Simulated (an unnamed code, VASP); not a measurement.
# Cross-check of H3CF between VASP and the unnamed code

Aim: how closely do two programs agree when they are given the same cell, functional and k mesh? The cell is taken from a series of runs on this material, whose earlier steps may have relaxed, scaled, displaced or heated it; both programs get it as it stands.

Method: plane waves, with VASP 6.6.1 beside it; PBE, in the unnamed code.

### 1. The structure

It takes space group P2_1/c (No. 14, monoclinic). Conventional cell: a = 3.960 Å, b = 7.502 Å, c = 6.831 Å, α = 90.00°, β = 112.73°, γ = 90.00°. Nearest to F lie 1 C at 1.40 Å. Nearest to C lie 3 H at 1.07 to 1.08 Å and 1 F at 1.40 Å. H has 1 C at 1.07 Å nearest. Nearest to H lie 1 C at 1.07 Å. Nearest to H lie 1 C at 1.08 Å. Farther neighbours and most contacts between anions are not listed.

### 2. VASP: single point, PBE

With cell and atoms fixed, the geometry can't cause a difference; cores, projectors, grids and the points listed under the comparison can.

Lines of VASP's logs that name or quote its potential files are left out.

INCAR

```
SYSTEM = H3CF
PREC = Accurate
ENCUT = 600
EDIFF = 1E-06
NELM = 120
ISMEAR = -1
SIGMA = 0.02
LREAL = .FALSE.
ALGO = Normal
GGA = PE
NBANDS = 48
LORBIT = 11
LWAVE = .FALSE.
LCHARG = .FALSE.
ISIF = 2
LASPH = .TRUE.
GGA_COMPAT = .FALSE.
EFERMI = MIDGAP
KPAR = 4
```

POSCAR

```
H3CF
1.0
    3.9598000000      0.0000000000      0.0000000000
    0.0000000000      7.5023000000      0.0000000000
   -2.6387788525      0.0000000000      6.3002963754
F C H
4 4 12
Direct
    0.6798000000      0.6897000000      0.6923000000
    0.3202000000      0.1897000000      0.8077000000
    0.3202000000      0.3103000000      0.3077000000
    0.6798000000      0.8103000000      0.1923000000
    0.8757000000      0.8499000000      0.7310000000
    0.1243000000      0.3499000000      0.7690000000
    0.1243000000      0.1501000000      0.2690000000
    0.8757000000      0.6501000000      0.2310000000
    0.7324000000      0.9406000000      0.7914000000
    0.2676000000      0.4406000000      0.7086000000
    0.2676000000      0.0594000000      0.2086000000
    0.7324000000      0.5594000000      0.2914000000
    0.8850000000      0.9013000000      0.5876000000
    0.1150000000      0.4013000000      0.9124000000
    0.1150000000      0.0987000000      0.4124000000
    0.8850000000      0.5987000000      0.0876000000
    0.1471000000      0.8286000000      0.8495000000
    0.8529000000      0.3286000000      0.6505000000
    0.8529000000      0.1714000000      0.1505000000
    0.1471000000      0.6714000000      0.3495000000
```

KPOINTS

```
Automatic mesh
0
Gamma
6 4 4
0 0 0
```

PAW data sets: F, C and H (PBE family, release 64).

The run is started by

```
mpirun -np 4 vasp_std
```

Numbers of over 12 decimals in the logs are rounded to 6 here.

The program printed:

```text
[banner, memory and clock lines left out]
running    4 mpi-ranks, on    1 nodes
 distrk:  each k-point on    1 cores,    4 groups
 distr:  one band on    1 cores,    1 groups

 POSCAR found type information on POSCAR F C H
 POSCAR found :  3 types and      20 ions
|                                                                             |
|               ----> ADVICE to this user running VASP <----                  |
|                                                                             |
|     You have a (more or less) 'large supercell' and for larger cells it     |
|     might be more efficient to use real-space projection operators.         |
|     Therefore, try LREAL= Auto in the INCAR file.                           |
|     Mind: For very accurate calculation, you might also keep the            |
|     reciprocal projection scheme (i.e. LREAL=.FALSE.).                      |
|                                                                             |

 LDA part: xc-table for (Slater+PW92), standard interpolation
 POSCAR, INCAR and KPOINTS ok, starting setup
 FFT: planning ... GRIDC
 FFT: planning ... GRID_SOFT
 FFT: planning ... GRID
 WAVECAR not read
 entering main loop
       N       E                     dE             d eps       ncg     rms          rms(c)
DAV:   1     0.294120239695E+03    0.29412E+03   -0.29288E+04  4040   0.116E+03
DAV:   2    -0.784357648390E+02   -0.37256E+03   -0.35961E+03  5072   0.257E+02
DAV:   3    -0.103698503571E+03   -0.25263E+02   -0.25093E+02  5080   0.668E+01
DAV:   4    -0.103994164496E+03   -0.29566E+00   -0.29538E+00  4696   0.833E+00
DAV:   5    -0.103997374243E+03   -0.32097E-02   -0.32095E-02  5056   0.844E-01    0.175E+01
DAV:   6    -0.974401680501E+02    0.65572E+01   -0.65649E+00  4512   0.109E+01    0.903E+00
DAV:   7    -0.961347217933E+02    0.13054E+01   -0.27477E+00  5128   0.772E+00    0.351E+00
DAV:   8    -0.960477240247E+02    0.86998E-01   -0.35622E-01  4704   0.294E+00    0.460E-01
DAV:   9    -0.960480857006E+02   -0.36168E-03   -0.27627E-02  4512   0.717E-01    0.259E-01
DAV:  10    -0.960506704778E+02   -0.25848E-02   -0.29966E-03  4240   0.292E-01    0.744E-02
DAV:  11    -0.960509771685E+02   -0.30669E-03   -0.46209E-04  4632   0.113E-01    0.246E-02
DAV:  12    -0.960510025694E+02   -0.25401E-04   -0.36914E-05  4936   0.358E-02    0.995E-03
DAV:  13    -0.960510117232E+02   -0.91538E-05   -0.18463E-05  4264   0.207E-02    0.243E-03
DAV:  14    -0.960510120803E+02   -0.35715E-06   -0.47495E-07  3856   0.449E-03
   1 F= -.96051012E+02 E0= -.96051012E+02  d E =0.000000E+00
```

Parts of OUTCAR (step 2):

```text
ion  position               nearest neighbor table
   1  0.680  0.690  0.692-   5 1.40
   2  0.320  0.190  0.808-   6 1.40
   3  0.320  0.310  0.308-   7 1.40
   4  0.680  0.810  0.192-   8 1.40
   5  0.876  0.850  0.731-   9 1.07  13 1.07  17 1.08   1 1.40
   6  0.124  0.350  0.769-  10 1.07  14 1.07  18 1.08   2 1.40
   7  0.124  0.150  0.269-  11 1.07  15 1.07  19 1.08   3 1.40
   8  0.876  0.650  0.231-  12 1.07  16 1.07  20 1.08   4 1.40
   9  0.732  0.941  0.791-   5 1.07
  10  0.268  0.441  0.709-   6 1.07
  11  0.268  0.059  0.209-   7 1.07
  12  0.732  0.559  0.291-   8 1.07
  13  0.885  0.901  0.588-   5 1.07
  14  0.115  0.401  0.912-   6 1.07
  15  0.115  0.099  0.412-   7 1.07
  16  0.885  0.599  0.088-   8 1.07
  17  0.147  0.829  0.849-   5 1.08
  18  0.853  0.329  0.651-   6 1.08
  19  0.853  0.171  0.151-   7 1.08
  20  0.147  0.671  0.349-   8 1.08

  LATTYP: Found a simple monoclinic cell.
 ALAT       =     3.9598000000
 B/A-ratio  =     1.8946158897
 C/A-ratio  =     1.6256629123
 COS(beta)  =    -0.2052135441

 Subroutine GETGRP returns: Found  4 space group operations
 (whereof  2 operations were pure point group operations)

The static configuration has the point symmetry S_2 .
 The point group associated with its full space group is C_2h.

 Found     42 irreducible k-points:

   k-points           NKPTS =     42   k-points in BZ     NKDIM =     42   number of bands    NBANDS=     48

   dimension x,y,z NGX =    32 NGY =   60 NGZ =   56
   dimension x,y,z NGXF=    64 NGYF=  120 NGZF=  112

   ENCUT  =  600.0 eV  44.10 Ry    6.64 a.u.   7.91 14.98 13.64*2*pi/ulx,y,z

   NELECT =      56.0000    total number of electrons

 k-points in reciprocal lattice and weights: Automatic mesh
   0.00000000  0.00000000  0.00000000       0.010
   0.16666667  0.00000000 -0.00000000       0.021
   0.33333333  0.00000000 -0.00000000       0.021
   0.50000000  0.00000000 -0.00000000       0.010
   0.00000000  0.25000000  0.00000000       0.021
   0.16666667  0.25000000 -0.00000000       0.042
   0.33333333  0.25000000 -0.00000000       0.042
   0.50000000  0.25000000 -0.00000000       0.021
   0.00000000  0.50000000  0.00000000       0.010
[...]
0.33333333  0.50000000  0.50000000       0.021
   0.50000000  0.50000000  0.50000000       0.010

 average (electrostatic) potential at core
       1 -81.4562       2 -81.4562       3 -81.4562       4 -81.4562       5 -56.0696
       6 -56.0696       7 -56.0696       8 -56.0696       9 -38.4677      10 -38.4677
      11 -38.4677      12 -38.4677      13 -38.6077      14 -38.6077      15 -38.6077
      16 -38.6077      17 -38.3729      18 -38.3729      19 -38.3729      20 -38.3729

 E-fermi :  -0.3219

 k-point     1 :       0.0000    0.0000    0.0000
  band No.  band energies     occupation
    ...
     24      -4.2995      2.00000
     25      -4.2810      2.00000
     26      -4.0242      2.00000
     27      -3.9676      2.00000
     28      -3.9078      2.00000
     29       3.5020      0.00000
     30       3.5882      0.00000
     31       3.8079      0.00000
     32       5.5619      0.00000
     33       6.4129      0.00000
    ...

 k-point     2 :       0.1667    0.0000   -0.0000
  band No.  band energies     occupation
    ...
     24      -4.2461      2.00000
     25      -4.1894      2.00000
     26      -4.1336      2.00000
     27      -4.0661      2.00000
     28      -3.9677      2.00000
     29       3.2629      0.00000
     30       3.8678      0.00000
     31       4.2386      0.00000
     32       5.9947      0.00000
     33       6.1504      0.00000
    ...

 k-point     3 :       0.3333    0.0000   -0.0000
  band No.  band energies     occupation
    ...
     24      -4.3143      2.00000
     25      -4.2517      2.00000
     26      -4.1531      2.00000
     27      -4.0766      2.00000
     28      -4.0113      2.00000
     29       3.5003      0.00000
     30       4.0875      0.00000
     31       5.0747      0.00000
     32       5.4855      0.00000
     33       5.8007      0.00000
    ...

  Total        5.2209612      6.8409340      5.9467594      0.0000000      0.0000000     -1.0147188
  in kB       44.6922675     58.5594954     50.9052170      0.0000000      0.0000000     -8.6861566
  external PRESSURE =      51.3856600 kB  Pullay stress =       0.0000000 kB

  energy-cutoff  :      600.00
  volume of cell :      187.17
      direct lattice vectors                 reciprocal lattice vectors
     3.959800000  0.000000000  0.000000000     0.252538007  0.000000000  0.105771524
     0.000000000  7.502300000  0.000000000     0.000000000  0.133292457  0.000000000
    -2.638778853  0.000000000  6.300296375     0.000000000  0.000000000  0.158722692

 POSITION                                       TOTAL-FORCE (eV/Angst)
 -----------------------------------------------------------------------------------
      0.86505      5.17434      4.36170        -0.159329     -0.716579     -0.288174
     -0.86341      1.42319      5.08875         0.159329     -0.716579      0.288174
      0.45598      2.32796      1.93860         0.159329      0.716579      0.288174
      2.18443      6.07911      1.21155        -0.159329      0.716579     -0.288174
      1.53865      6.37620      4.60552        -0.063616     -0.032118      0.530054
     -1.53702      2.62505      4.84493         0.063616     -0.032118     -0.530054
     -0.21763      1.12610      1.69478         0.063616      0.032118     -0.530054
      2.85804      4.87725      1.45537        -0.063616      0.032118      0.530054
      0.81183      7.05666      4.98605        -0.661028      0.801056      0.384607
     -0.81020      3.30551      4.46439         0.661028      0.801056     -0.384607
      0.50919      0.44564      1.31424         0.661028     -0.801056     -0.384607
      2.13122      4.19679      1.83591        -0.661028     -0.801056      0.384607
      1.95388      6.76182      3.70205         0.401201      0.149362     -0.942363
     -1.95224      3.01067      5.74839        -0.401201      0.149362      0.942363
     -0.63286      0.74048      2.59824        -0.401201     -0.149362      0.942363
      3.27327      4.49163      0.55191         0.401201     -0.149362     -0.942363
     -1.65916      6.21641      5.35210         0.465601     -0.194572      0.322110
      1.66079      2.46526      4.09834        -0.465601     -0.194572     -0.322110
      2.98018      1.28589      0.94819        -0.465601      0.194572     -0.322110
     -0.33977      5.03704      2.20195         0.465601      0.194572      0.322110
 -----------------------------------------------------------------------------------
    total drift:                               -0.000000      0.000000      0.000000

  FREE ENERGIE OF THE ION-ELECTRON SYSTEM (eV)
  ---------------------------------------------------
  free  energy   TOTEN  =       -96.0510120803 eV

  energy  without entropy=      -96.0510120803  energy(sigma->0) =      -96.05101208

 total charge
# of ion       s       p       d       tot
------------------------------------------
    1        1.737   4.375   0.000   6.112
    2        1.737   4.375   0.000   6.112
    3        1.737   4.375   0.000   6.112
    4        1.737   4.375   0.000   6.112
    5        0.847   1.750   0.000   2.598
    6        0.847   1.750   0.000   2.598
    7        0.847   1.750   0.000   2.598
    8        0.847   1.750   0.000   2.598
    9        0.677   0.052   0.000   0.729
   10        0.677   0.052   0.000   0.729
   11        0.677   0.052   0.000   0.729
   12        0.677   0.052   0.000   0.729
   13        0.675   0.052   0.000   0.727
   14        0.675   0.052   0.000   0.727
   15        0.675   0.052   0.000   0.727
   16        0.675   0.052   0.000   0.727
   17        0.663   0.050   0.000   0.713
   18        0.663   0.050   0.000   0.713
   19        0.663   0.050   0.000   0.713
   20        0.663   0.050   0.000   0.713
--------------------------------------------------
tot         18.400  25.115   0.000  43.515

[... 3 further parts left out ...]
```

The run ends at a pressure of 5.14 GPa, with forces up to 1.1 eV/Å.

(Part 1 of 2 ends here.)

[Lines on the potential files, build, host, timing and source positions are cut from VASP's logs without a mark.]

[Logs are printed without paths, hosts, clocks, repeated set-up lines and the standing remarks that a program may print on its own settings, such as how far it seeks lower states.]

[Hosts, paths, dates, database ids (printed as entryN), source tags and the programs' standing remarks are cut or masked in the printed files.]

[VASP runs that did not converge can be left out without a line of their own.]
